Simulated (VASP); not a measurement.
# A VASP study of LiH (r2SCAN + rVV10): structure first, properties next

What structure does LiH take at this level, and what are its properties? The steps: relaxing cell and atoms (r2SCAN + rVV10), second relaxation, density, ELF and potential (r2SCAN + rVV10), bands along the symmetry lines (r2SCAN + rVV10), density of states (r2SCAN + rVV10), volume scan with r2SCAN + rVV10, fit for r2SCAN + rVV10, field gradients at the nuclei (r2SCAN + rVV10) and a single point (r2SCAN + rVV10), changed input. The start is a cell from a database of measured crystal structures.

Main program and level: VASP 6.6.1; r2SCAN with rVV10; plane waves and PAW (Li_sv, H).

Report form: the programs' logs are mostly left out.

The database entry behind the starting cell differs from later determinations by our own check (the deuteride, about 0.2 % short), so it need not match the best structure at ambient conditions.

**1. Set-up**

Before any relaxation, the start is as follows. Symmetry: Fm-3m, No. 225, cubic system. The conventional cell has a = 4.074 Å, b = 4.074 Å, c = 4.074 Å, α = 90.00°, β = 90.00°, γ = 90.00°. Nearest to Li lie 6 H at 2.04 Å. Nearest to H lie 6 Li at 2.04 Å. Farther neighbours are not listed.

**2. Relaxing cell and atoms (r2SCAN + rVV10)**

Properties are meant for the cell that this level of theory prefers, so cell and atoms are relaxed first (ISIF = 3) until forces and stress are small; EDIFFG sets the threshold. r2SCAN adds the kinetic-energy density, costs more than a GGA and is run with LASPH. LUSE_VDW switches on a nonlocal correlation term for dispersion.

Contents of INCAR:

```
SYSTEM = LiH
PREC = Accurate
ENCUT = 650
EDIFF = 1E-06
NELM = 100
ISMEAR = 0
SIGMA = 0.05
LREAL = .FALSE.
ALGO = Normal
METAGGA = R2SCAN
LUSE_VDW = .TRUE.
IVDW_NL = 2
BPARAM = 11.95
CPARAM = 0.0093
LASPH = .TRUE.
NBANDS = 8
LORBIT = 11
LWAVE = .FALSE.
LCHARG = .FALSE.
KPAR = 2
IBRION = 2
NSW = 60
ISIF = 3
EDIFFG = -0.01
```

Contents of POSCAR:

```
LiH
1.0
    0.0000000000      2.0367500000      2.0367500000
    2.0367500000      0.0000000000      2.0367500000
    2.0367500000      2.0367500000      0.0000000000
Li H
1 1
Direct
    0.0000000000      0.0000000000      0.0000000000
    0.5000000000      0.5000000000      0.5000000000
```

Contents of KPOINTS:

```
Automatic mesh
0
Gamma
9 9 9
0 0 0
```

The projector-augmented-wave data sets are Li_sv and H (PBE family, release 64).

Started as:

```console
$ mpirun -np 2 vasp_std
```

Run time: 84 s. Hardware: 2 MPI ranks of AMD EPYC 7R43, shared host; peak memory 0.34 GiB; 2.8 min of CPU time.

The gap is read on the k-mesh alone, so it is an upper bound where the band edges lie off the mesh. The PAW data sets were made with PBE, which is usual practice but a small mismatch for other functionals. The run keeps the 48 symmetry operations of its start, so it cannot find a distortion of lower symmetry.

Step by step:

| step | energy less that of the first step (eV) | largest force (eV/Å) | pressure (GPa) | volume (Å³) |
| --- | --- | --- | --- | --- |
| 1 | 0.0000 | 0.0000 | -2.15 | 16.90 |
| 2 | -0.0032 | 0.0000 | -1.53 | 16.62 |
| 3 | -0.0072 | 0.0000 | -0.42 | 15.99 |
| 4 | -0.0074 | 0.0000 | 0.11 | 15.77 |

| conventional cell, symmetrised | before | after | change |
| --- | --- | --- | --- |
| a (Å) | 4.074 | 3.981 | -2.3 % |
| b (Å) | 4.074 | 3.981 | -2.3 % |
| c (Å) | 4.074 | 3.981 | -2.3 % |
| volume (Å³/atom) | 8.45 | 7.89 | -6.7 % |

The relaxed structure:

```
Li H
1.0
     0.00000    1.99038    1.99038
     1.99038    0.00000    1.99038
     1.99038    1.99038    0.00000
Li H
1 1
Direct
  0.00000 0.00000 0.00000
  0.50000 0.50000 0.50000
```

Numbers from this step:

* electrons: 4
* bands: 8
* irreducible k-points: 35
* symmetry operations: 48
* free energy (TOTEN): -6.715 eV
* Fermi energy: 0.2613 eV
* pressure: 0.1110 GPa
* metallic: no
* valence top at k: -0.4444, 0.4444, 0
* conduction bottom at k: -0.4444, 0.4444, 0
* least direct gap at k: -0.4444, 0.4444, 0
* SCF cycles over all ionic steps: 30
* gap on the k-mesh: 3.843 eV
* least direct gap on the k-mesh: 3.843 eV

It ends with forces that vanish by symmetry and a pressure of 0.11 GPa. The volume lies -6.7 % from that of the database's start, which holds the thermal and zero-point expansion of its experiment.

**3. Second relaxation**

The basis stayed that of the start cell while the cell moved. A rerun from the cell reached resets it; the error of the finite cutoff stays. The mesh changes with the cell too.

INCAR is that of step 2.

Contents of POSCAR:

```
LiH
1.0
    0.0000000000      1.9903819246      1.9903819246
    1.9903819246      0.0000000000      1.9903819246
    1.9903819246      1.9903819246      0.0000000000
Li H
1 1
Direct
    0.0000000000      0.0000000000      0.0000000000
    0.5000000000      0.5000000000      0.5000000000
```

Contents of KPOINTS:

```
Automatic mesh
0
Gamma
10 10 10
0 0 0
```

Started as:

```console
$ mpirun -np 2 vasp_std
```

It took 36 s on 2 MPI ranks; peak memory 0.34 GiB; 71 s of CPU time.

Little changed from the start: no atom moved by 0.005 Å and no cell edge by 0.1 %.

Numbers from this step:

```
irreducible k-points            : 47
free energy (TOTEN)             : -6.714 eV
Fermi energy                    : 0.3698 eV
pressure                        : 0.09190 GPa
valence top at k                : 0.5, 0.5, 0
conduction bottom at k          : 0.5, 0.5, 0
least direct gap at k           : 0.5, 0.5, 0
SCF cycles over all ionic steps : 13
gap on the k-mesh               : 3.529 eV
least direct gap on the k-mesh  : 3.529 eV
```

It ends with forces that vanish by symmetry and a pressure of 0.09 GPa. The volume moved by under 0.01 %: the run met its threshold at the first step.

**4. Density, ELF and potential (r2SCAN + rVV10)**

The relaxed cell gets a fresh self-consistent run, on a basis set for its own volume, to fix the density and to check the remaining stress.

Edit INCAR of step 3 so:

```diff
@@ -18,7 +18,5 @@
 LWAVE = .FALSE.
-LCHARG = .FALSE.
-KPAR = 2
-IBRION = 2
-NSW = 60
-ISIF = 3
-EDIFFG = -0.01
+LCHARG = .TRUE.
+ISIF = 2
+LELF = .TRUE.
+LVHAR = .TRUE.
```

POSCAR is that of step 3.

KPOINTS is that of step 3.

Started as:

```console
$ mpirun -np 2 vasp_std
```

Run time: 29 s. Hardware: 2 MPI ranks; peak memory 0.27 GiB; 56 s of CPU time.

Numbers from this step:

* SCF cycles: 13

Valence electrons inside each PAW sphere by angular momentum. Sphere charges, by row:

| atom | s (e) | p (e) | d (e) | tot (e) |
| --- | --- | --- | --- | --- |
| Li1 | 2.018 | 0.02 | 0 | 2.037 |
| H2 | 0.557 | 0.002 | 0 | 0.559 |

ELF in the ac plane of the conventional cell at fractional y = 0.000, with atoms of Li and H within 0.2 Å of it. It is the smooth field of the valence electrons, not physical close to the nuclei.

Ten even steps from '_' (0.03) to '@' (1.00), each cell a mean:
```
@@**__::%%@@@@@@@@@@**__::%%
--..__..##@@@@@@@@@@==____::
______..==##%%%%%%**::______
**++==......::::....__::==**
@@@@%%==______..____..**@@@@
@@@@@@++__..**##==__..%%@@@@
@@@@@@**__--@@@@##..::%%@@@@
@@@@@@**__::%%@@**__::%%@@@@
@@@@@@==____::--..__..##@@@@
%%%%**::____________..==##%%
::....__::==****++==......::
..____..**@@@@@@@@%%==______
##==__..%%@@@@@@@@@@++__..**
@@##..::%%@@@@@@@@@@**__--@@
```
Columns run along a (4.0 Å), rows up along c (4.0 Å), edges of the conventional cell, whose origin can differ from the input's. Atoms in or near the plane, at fractional coordinates: Li at (0.00, 0.00), Li at (0.50, 0.50), H at (0.50, 0.00), H at (0.00, 0.50).

Valence density in the ac plane of the conventional cell at fractional y = 0.000, with atoms of Li and H within 0.2 Å of it. It is the smooth field of the valence electrons, not physical close to the nuclei.

Ten steps, logarithmic in the rise over the least value, from '0' (0.07 × 1e0 e/Å³) to '9' (8.76 × 1e0 e/Å³), each cell a mean:
```
97201355421048
53001233320014
10000112110000
11000000000001
32100023100122
43210378510134
64311599830235
54210489720135
33200145300123
21100001000011
00000011100000
31001223210002
85101344321037
98302356431159
```
Columns run along a (4.0 Å), rows up along c (4.0 Å), edges of the conventional cell, whose origin can differ from the input's. Atoms in or near the plane, at fractional coordinates: Li at (0.00, 0.00), Li at (0.50, 0.50), H at (0.50, 0.00), H at (0.00, 0.50).

Electrostatic potential energy in the ac plane of the conventional cell at fractional y = 0.000, with atoms of Li and H within 0.2 Å of it. With pseudopotentials it is smooth inside the atoms' cores, unlike the true potential.

Ten even steps from '_' (-47 eV) to '@' (3 eV), each cell a mean:
```
__==%%@@@@@@##**%%@@@@@@##::
**##%%@@@@@@@@@@@@@@@@@@%%##
%%@@@@@@@@@@@@@@@@@@@@@@@@@@
@@@@@@@@@@@@@@@@@@@@@@@@@@@@
@@@@@@@@@@%%%%##%%@@@@@@@@@@
##%%@@@@@@##==::++%%@@@@@@%%
++##@@@@%%**____::##@@@@@@**
**%%@@@@@@##::__==%%@@@@@@##
@@@@@@@@@@%%##**##%%@@@@@@@@
@@@@@@@@@@@@@@%%@@@@@@@@@@@@
@@@@@@@@@@@@@@@@@@@@@@@@@@@@
##%%@@@@@@@@@@@@@@@@@@@@%%%%
::++%%@@@@@@%%##%%@@@@@@##==
__::##@@@@@@**++##@@@@%%**__
```
Columns run along a (4.0 Å; values clipped at the 3rd and 97th percentile), rows up along c (4.0 Å), edges of the conventional cell, whose origin can differ from the input's. Atoms in or near the plane, at fractional coordinates: Li at (0.00, 0.00), Li at (0.50, 0.50), H at (0.50, 0.00), H at (0.00, 0.50).

In this run the pressure is 0.09 GPa, small enough to go on.

**5. Bands along the symmetry lines (r2SCAN + rVV10)**

The mesh alone shows little of the dispersion and can miss band extrema, so KPOINTS_OPT adds a path through the symmetry points after the self-consistent cycle.

Edit INCAR of step 4 so:

```diff
@@ -15,8 +15,6 @@
 LASPH = .TRUE.
-NBANDS = 8
+NBANDS = 14
 LORBIT = 11
 LWAVE = .FALSE.
-LCHARG = .TRUE.
-ISIF = 2
-LELF = .TRUE.
-LVHAR = .TRUE.
+LCHARG = .FALSE.
+KPAR = 2
```

POSCAR is that of step 4.

KPOINTS is that of step 4.

Contents of KPOINTS_OPT:

```
Line mode
16
Line-mode
Reciprocal
  0.00000000   0.00000000   0.00000000 GAMMA
  0.50000000   0.00000000   0.50000000 X

  0.50000000   0.00000000   0.50000000 X
  0.50000000   0.25000000   0.75000000 W

  0.50000000   0.25000000   0.75000000 W
  0.37500000   0.37500000   0.75000000 K

  0.37500000   0.37500000   0.75000000 K
  0.00000000   0.00000000   0.00000000 GAMMA

  0.00000000   0.00000000   0.00000000 GAMMA
  0.50000000   0.50000000   0.50000000 L

  0.50000000   0.50000000   0.50000000 L
  0.62500000   0.25000000   0.62500000 U

  0.62500000   0.25000000   0.62500000 U
  0.50000000   0.25000000   0.75000000 W

  0.50000000   0.25000000   0.75000000 W
  0.50000000   0.50000000   0.50000000 L

  0.50000000   0.50000000   0.50000000 L
  0.37500000   0.37500000   0.75000000 K

  0.62500000   0.25000000   0.62500000 U
  0.50000000   0.00000000   0.50000000 X
```

Started as:

```console
$ mpirun -np 2 vasp_std
```

The job ended after 94 s (2 MPI ranks; peak memory 0.34 GiB).

This step gave:

* bands: 14
* Fermi energy: 0.3005 eV
* pressure: 0.09193 GPa
* least gap on mesh and path: 3.529 eV
* least direct gap on mesh and path: 3.529 eV
* valence top at k: 0.5, 0, 0.5
* least direct gap at k: 0.5, 0, 0.5

Electronic bands along the path, in eV, zero at the valence-band top; v1 is the highest filled band, c1 the lowest empty one:

| point | v1 | c1 | c2 |
| --- | --- | --- | --- |
| Γ | -5.54 | 17.89 | 19.59 |
| 0.53 of the way | -3.74 | 10.74 | 13.89 |
| X | 0.00 | 3.53 | 11.82 |
| 0.47 of the way | -0.12 | 4.06 | 9.12 |
| W | -0.26 | 5.94 | 5.94 |
| 0.47 of the way | -0.41 | 5.08 | 7.38 |
| K | -0.54 | 4.74 | 8.44 |
| 0.47 of the way | -3.67 | 10.45 | 10.65 |
| Γ | -5.54 | 17.89 | 19.59 |
| 0.53 of the way | -4.32 | 10.16 | 16.45 |
| L | -2.71 | 5.69 | 15.10 |
| 0.47 of the way | -2.08 | 5.77 | 11.01 |
| U | -0.54 | 4.74 | 8.44 |
| 0.47 of the way | -0.43 | 5.00 | 7.59 |
| W | -0.26 | 5.94 | 5.94 |
| 0.47 of the way | -1.64 | 5.83 | 9.31 |
| L | -2.71 | 5.69 | 15.10 |
| 0.47 of the way | -2.08 | 5.77 | 11.01 |
| K | -0.54 | 4.74 | 8.44 |
| jump to U | -0.54 | 4.74 | 8.44 |
| 0.53 of the way | -0.08 | 3.79 | 10.21 |
| X | 0.00 | 3.53 | 11.82 |

Of the projections kept (Li, H), the largest for each band there; the rest of the weight can lie on other orbitals:

| point | v1 | c1 | c2 |
| --- | --- | --- | --- |
| Γ | H 0.75 | H 0.82 | Li 0.80 |
| X | H 0.96 | Li 0.70 | Li 0.74 |
| W | H 0.98 | Li 0.71 | Li 0.71 |
| K | H 0.97 | Li 0.70 | Li 0.62 |
| Γ | H 0.75 | H 0.82 | Li 0.80 |
| L | H 0.94 | Li 0.82 | H 0.83 |

The path finds the gap of the mesh within 0.02 eV, so the mesh comes close to both band edges.

**6. Density of states (r2SCAN + rVV10)**

Here the states are counted by energy and projected on the atoms. The mesh is finer than in the run before.

Edit INCAR of step 5 so:

```diff
@@ -5,3 +5,3 @@
 NELM = 100
-ISMEAR = 0
+ISMEAR = -5
 SIGMA = 0.05
@@ -20 +20,2 @@
 KPAR = 2
+NEDOS = 2001
```

POSCAR is that of step 5.

Contents of KPOINTS:

```
Automatic mesh
0
Gamma
14 14 14
0 0 0
```

Started as:

```console
$ mpirun -np 2 vasp_std
```

Run time: 81 s. Hardware: 2 MPI ranks; peak memory 0.36 GiB; 2.7 min of CPU time.

Numbers from this step:

```
irreducible k-points  : 104
Fermi energy          : -0.0529 eV
pressure              : 0.09164 GPa
valence top at k      : 0.5, 0.5, 0
least direct gap at k : 0.5, 0.5, 0
```

The density of states has structure finer than the step of the table below, so its rows give means over 1 eV, whole bins alone (the curve runs from -11.9 to 11.4 eV). Peaks (eV: height): total -2.7: 0.623, 5.9: 1.31; H s -2.7: 0.165; Li s -4.0: 0.0115, 5.9: 0.0679; Li p -2.7: 0.008, 5.9: 0.0375, 8.7: 0.0185; H p 5.9: 0.031.

States under -11.9 eV and over 11.4 eV are left out. Density of states against energy, zero at the valence-band top; means over each step; values in states/eV/cell:

| energy (eV) | total | H s | Li s | Li p | H p |
| --- | --- | --- | --- | --- | --- |
| -7 | 0 | 0 | 0 | 0 | 0 |
| -6 | 0.00132 | 2.8e-4 | 9.0e-5 | 0 | 0 |
| -5 | 0.144 | 0.0313 | 0.00823 | 4.3e-4 | 3.0e-6 |
| -4 | 0.279 | 0.0647 | 0.0111 | 0.00193 | 2.8e-4 |
| -3 | 0.465 | 0.119 | 0.00940 | 0.00522 | 4.1e-4 |
| -2 | 0.537 | 0.152 | 0.00509 | 0.00672 | 6.0e-4 |
| -1 | 0.448 | 0.146 | 0.00245 | 0.00451 | 3.5e-4 |
| 0 | 0.123 | 0.0448 | 9.1e-4 | 7.1e-4 | 5.3e-5 |
| 1 | 0 | 0 | 0 | 0 | 0 |
| 2 | 0 | 0 | 0 | 0 | 0 |
| 3 | 1.8e-5 | 0 | 0 | 2.0e-6 | 0 |
| 4 | 0.0705 | 0.00157 | 2.9e-5 | 0.00336 | 0.00145 |
| 5 | 0.213 | 0.00603 | 0.00115 | 0.00979 | 0.00458 |
| 6 | 0.658 | 0.0141 | 0.0305 | 0.0200 | 0.0155 |
| 7 | 0.409 | 0.0175 | 0.0163 | 0.0134 | 0.00977 |
| 8 | 0.454 | 0.0244 | 0.0163 | 0.0161 | 0.0110 |
| 9 | 0.470 | 0.0296 | 0.0153 | 0.0181 | 0.0117 |
| 10 | 0.411 | 0.0301 | 0.0112 | 0.0177 | 0.0104 |

The gap on this mesh is 3.53 eV. In the top eV of the valence band the largest shares in the PAW spheres are H s 35 %. The rest lies in smaller channels or between the spheres.

**7. Volume scan with r2SCAN + rVV10**

An equation of state needs energies on both sides of the minimum, all on one mesh and cutoff.

Edit INCAR of step 6 so:

```diff
@@ -5,3 +5,3 @@
 NELM = 100
-ISMEAR = -5
+ISMEAR = 0
 SIGMA = 0.05
@@ -15,3 +15,3 @@
 LASPH = .TRUE.
-NBANDS = 14
+NBANDS = 8
 LORBIT = 11
@@ -20,2 +20,2 @@
 KPAR = 2
-NEDOS = 2001
+ISIF = 2
```

Contents of POSCAR:

```
LiH
1.0
    0.0000000000      1.9497504844      1.9497504844
    1.9497504844      0.0000000000      1.9497504844
    1.9497504844      1.9497504844      0.0000000000
Li H
1 1
Direct
    0.0000000000      0.0000000000      0.0000000000
    0.5000000000      0.5000000000      0.5000000000
```

Contents of KPOINTS:

```
Automatic mesh
0
Gamma
10 10 10
0 0 0
```

Started as:

```console
$ mpirun -np 2 vasp_std
```

It took 41 s on 2 MPI ranks; peak memory 0.34 GiB; 79 s of CPU time.

The scan keeps the cell's shape and the fractional positions fixed.

This step gave:

* SCF cycles: 14
* bands: 8
* irreducible k-points: 47
* free energy (TOTEN): -6.703 eV
* Fermi energy: 0.5779 eV
* pressure: 2.850 GPa
* gap on the k-mesh: 3.489 eV
* least direct gap on the k-mesh: 3.489 eV

The pressure here is 2.85 GPa.

**8. Volume scan with r2SCAN + rVV10 (run 2)**

INCAR is that of step 7.

Contents of POSCAR:

```
LiH
1.0
    0.0000000000      1.9634815740      1.9634815740
    1.9634815740      0.0000000000      1.9634815740
    1.9634815740      1.9634815740      0.0000000000
Li H
1 1
Direct
    0.0000000000      0.0000000000      0.0000000000
    0.5000000000      0.5000000000      0.5000000000
```

KPOINTS is that of step 7.

Started as:

```console
$ mpirun -np 2 vasp_std
```

Wall time 40 s (2 MPI ranks); peak memory 0.35 GiB.

Numbers from this step:

* SCF cycles: 13
* free energy (TOTEN): -6.708 eV
* Fermi energy: 0.4993 eV
* pressure: 2.023 GPa
* gap on the k-mesh: 3.502 eV
* least direct gap on the k-mesh: 3.502 eV

The pressure falls from 2.85 to 2.02 GPa.

The run ends at a pressure of 2.02 GPa.

**9. Volume scan with r2SCAN + rVV10 (run 3)**

INCAR is that of step 8.

Contents of POSCAR:

```
LiH
1.0
    0.0000000000      1.9770232541      1.9770232541
    1.9770232541      0.0000000000      1.9770232541
    1.9770232541      1.9770232541      0.0000000000
Li H
1 1
Direct
    0.0000000000      0.0000000000      0.0000000000
    0.5000000000      0.5000000000      0.5000000000
```

KPOINTS is that of step 8.

Started as:

```console
$ mpirun -np 2 vasp_std
```

Run time: 41 s. Hardware: 2 MPI ranks; peak memory 0.33 GiB.

The pressure falls from 2.02 to 0.97 GPa.

The run ends at a pressure of 0.97 GPa.

**10. Volume scan with r2SCAN + rVV10 (run 4)**

INCAR is that of step 9.

Contents of POSCAR:

```
LiH
1.0
    0.0000000000      1.9903819246      1.9903819246
    1.9903819246      0.0000000000      1.9903819246
    1.9903819246      1.9903819246      0.0000000000
Li H
1 1
Direct
    0.0000000000      0.0000000000      0.0000000000
    0.5000000000      0.5000000000      0.5000000000
```

KPOINTS is that of step 9.

Started as:

```console
$ mpirun -np 2 vasp_std
```

Run time: 39 s. Hardware: 2 MPI ranks; peak memory 0.34 GiB; 74 s of CPU time.

The pressure falls from 0.97 to 0.09 GPa.

The run ends at a pressure of 0.09 GPa.

**11. Volume scan with r2SCAN + rVV10 (run 5)**

INCAR is that of step 10.

Contents of POSCAR:

```
LiH
1.0
    0.0000000000      2.0035636460      2.0035636460
    2.0035636460      0.0000000000      2.0035636460
    2.0035636460      2.0035636460      0.0000000000
Li H
1 1
Direct
    0.0000000000      0.0000000000      0.0000000000
    0.5000000000      0.5000000000      0.5000000000
```

KPOINTS is that of step 10.

Started as:

```console
$ mpirun -np 2 vasp_std
```

Elapsed: 37 s, on 2 MPI ranks; peak memory 0.34 GiB.

The pressure falls from 0.09 to -0.66 GPa, so it vanishes between these two volumes.

(Continued in part 2 of 2.)

[Lines on the potential files, build, host, timing and source positions are cut from VASP's logs without a mark.]

[Logs are printed without paths, hosts, clocks, repeated set-up lines and the standing remarks that a program may print on its own settings, such as how far it seeks lower states.]

[Hosts, paths, dates, database ids (printed as entryN), source tags and the programs' standing remarks are cut or masked in the printed files.]

[A measured line is paired with the nearest computed mode of its activity, which favours agreement.]

[In band tables of VASP the shares of atoms and orbitals are scaled to a sum of 1 inside the atoms' spheres.]
